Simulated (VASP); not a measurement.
A run of VASP 6.6.1:

The input POSCAR:

```
LaPt2
1.0
    0.0000000000      3.8870000000      3.8870000000
    3.8870000000      0.0000000000      3.8870000000
    3.8870000000      3.8870000000      0.0000000000
La Pt
2 4
Direct
    0.5000000000      0.5000000000      0.5000000000
    0.7500000000      0.7500000000      0.7500000000
    0.1250000000      0.1250000000      0.1250000000
    0.6250000000      0.1250000000      0.1250000000
    0.1250000000      0.1250000000      0.6250000000
    0.1250000000      0.6250000000      0.1250000000
```

Contents of INCAR.step1:

```
SYSTEM = LaPt2
PREC = Accurate ; ENCUT = 520
EDIFF = 1E-6 ; ISMEAR = -1
SIGMA = 0.05 ; LREAL = .False.
LASPH = .True. ; NELM = 100
ALGO = Fast ; ISIF = 2
LWAVE = .False. ; LCHARG = .True.
LMAXMIX = 6 ; GGA = PE
NBANDS = 40
```

Contents of KPOINTS.step1:

```
regular mesh
0
Gamma
  8 8 8
  0 0 0
```

INCAR.step2

```
SYSTEM = LaPt2
PREC = Accurate ; ENCUT = 520
EDIFF = 1E-6 ; ISMEAR = -5
SIGMA = 0.05 ; LREAL = .False.
LASPH = .True. ; NELM = 100
ALGO = Fast ; ISIF = 2
LWAVE = .False. ; LCHARG = .False.
LMAXMIX = 6 ; GGA = PE
LORBIT = 11 ; NBANDS = 40
NEDOS = 1001 ; ICHARG = 11
```

File KPOINTS.step2:

```
regular mesh
0
Gamma
  12 12 12
  0 0 0
```

Potentials or basis: VASP PAW PBE potentials, release 64 (La, Pt).

The run is started by

```sh
$ cat potpaw_PBE.64/La/POTCAR potpaw_PBE.64/Pt/POTCAR > POTCAR
$ cp INCAR.step1 INCAR
$ cp KPOINTS.step1 KPOINTS
$ mpirun -np 1 vasp_std > vasp.out
$ cp INCAR.step2 INCAR
$ cp KPOINTS.step2 KPOINTS
$ mpirun -np 1 vasp_std > vasp.out
```

Hardware: 1 thread of Intel(R) Xeon(R) 6975P-C (Granite Rapids), on a shared host.

Q: How long does it take, and how much memory?

A: It took 28 min on 1 thread of Intel(R) Xeon(R) 6975P-C (Granite Rapids), on a shared host, peak memory 0.46 GiB. Counts: scf iterations 43, k points 72.
